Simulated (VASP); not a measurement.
Here is a VASP 6.6.1 calculation.

POSCAR

```
Si
1.0
    3.8746041481      0.0000000000      0.0000000000
   -1.9373020741      3.3555056219      0.0000000000
    0.0000000000      0.0000000000     29.9814031334
Si
12
Direct
    0.6666666667      0.3333333333      1.0043066683
    0.6666666667      0.3333333333      0.5254228123
    0.6666666667      0.3333333333      0.7059105177
    0.6666666667      0.3333333333      0.2270266616
    0.0000000000      0.0000000000      0.6156666650
    0.3333333333      0.6666666667      0.2059105177
    0.0000000000      0.0000000000      0.1156666650
    0.6666666667      0.3333333333      0.6156666650
    0.3333333333      0.6666666667      0.7270266616
    0.3333333333      0.6666666667      0.1156666650
    0.3333333333      0.6666666667      0.5043066683
    0.3333333333      0.6666666667      1.0254228123
```

File INCAR.step1:

```
SYSTEM = Si
ALGO     = Normal         ! electronic algorithm
EDIFF    = 1E-4           ! SCF threshold, eV
ENCUT    = 520            ! plane-wave cutoff, eV
GGA      = PE             ! functional
ISMEAR   = 0              ! smearing method
LASPH    = .True.         ! aspherical terms in the spheres
LCHARG   = .False.        ! write CHGCAR
LREAL    = .False.        ! projectors in reciprocal space
LWAVE    = .True.         ! write WAVECAR
NBANDS   = 36             ! bands
NELM     = 60             ! most SCF steps
PREC     = Accurate       ! precision mode
SIGMA    = 0.1            ! smearing width, eV
```

INCAR.step2

```
SYSTEM = Si
ALGO     = Normal         ! electronic algorithm
EDIFF    = 1E-7           ! SCF threshold, eV
ENCUT    = 520            ! plane-wave cutoff, eV
ISIF     = 2              ! what is computed and relaxed
ISMEAR   = 0              ! smearing method
ISTART   = 1            
LASPH    = .True.         ! aspherical terms in the spheres
LCHARG   = .False.        ! write CHGCAR
LMIXTAU  = .True.       
LREAL    = .False.        ! projectors in reciprocal space
LWAVE    = .False.        ! write WAVECAR
METAGGA  = R2SCAN         ! meta-GGA
NBANDS   = 36             ! bands
NELM     = 60             ! most SCF steps
PREC     = Accurate       ! precision mode
SIGMA    = 0.1            ! smearing width, eV
```

The input KPOINTS:

```
k-points
0
Gamma
  6 6 1
  0 0 0
```

Potentials or basis: VASP PAW PBE potentials, release 64 (Si).

Command:

```console
$ cat potpaw_PBE.64/Si/POTCAR > POTCAR
$ cp INCAR.step1 INCAR
$ mpirun -np 1 vasp_std > vasp.out
$ cp INCAR.step2 INCAR
$ mpirun -np 1 vasp_std > vasp.out
```

Task: Predict the largest force.

Result: 0.033 eV/Å.

Task: Predict the band gap on the k mesh.

Result: Zero (band 24 reaches 1.82 eV, above the bottom of band 25 at 1.45 eV).

Forces in eV/Å, atoms in the order of the input:
```
Si   0.000  0.000 -0.003
Si   0.000  0.000 -0.033
Si   0.000  0.000  0.033
Si   0.000  0.000  0.003
Si   0.000  0.000  0.000
Si   0.000  0.000  0.033
Si   0.000  0.000  0.000
Si   0.000  0.000  0.000
Si   0.000  0.000  0.003
Si   0.000  0.000  0.000
Si   0.000  0.000 -0.003
Si   0.000  0.000 -0.033
```

Caveat: the PAW data sets were made with another functional, which shifts forces and pressure a little.

Cost: the r2SCAN single point behind this (12 atoms in its input) needed 13 min on one MPI rank of Intel Xeon 6975P-C. The host was shared, so the time is rough.
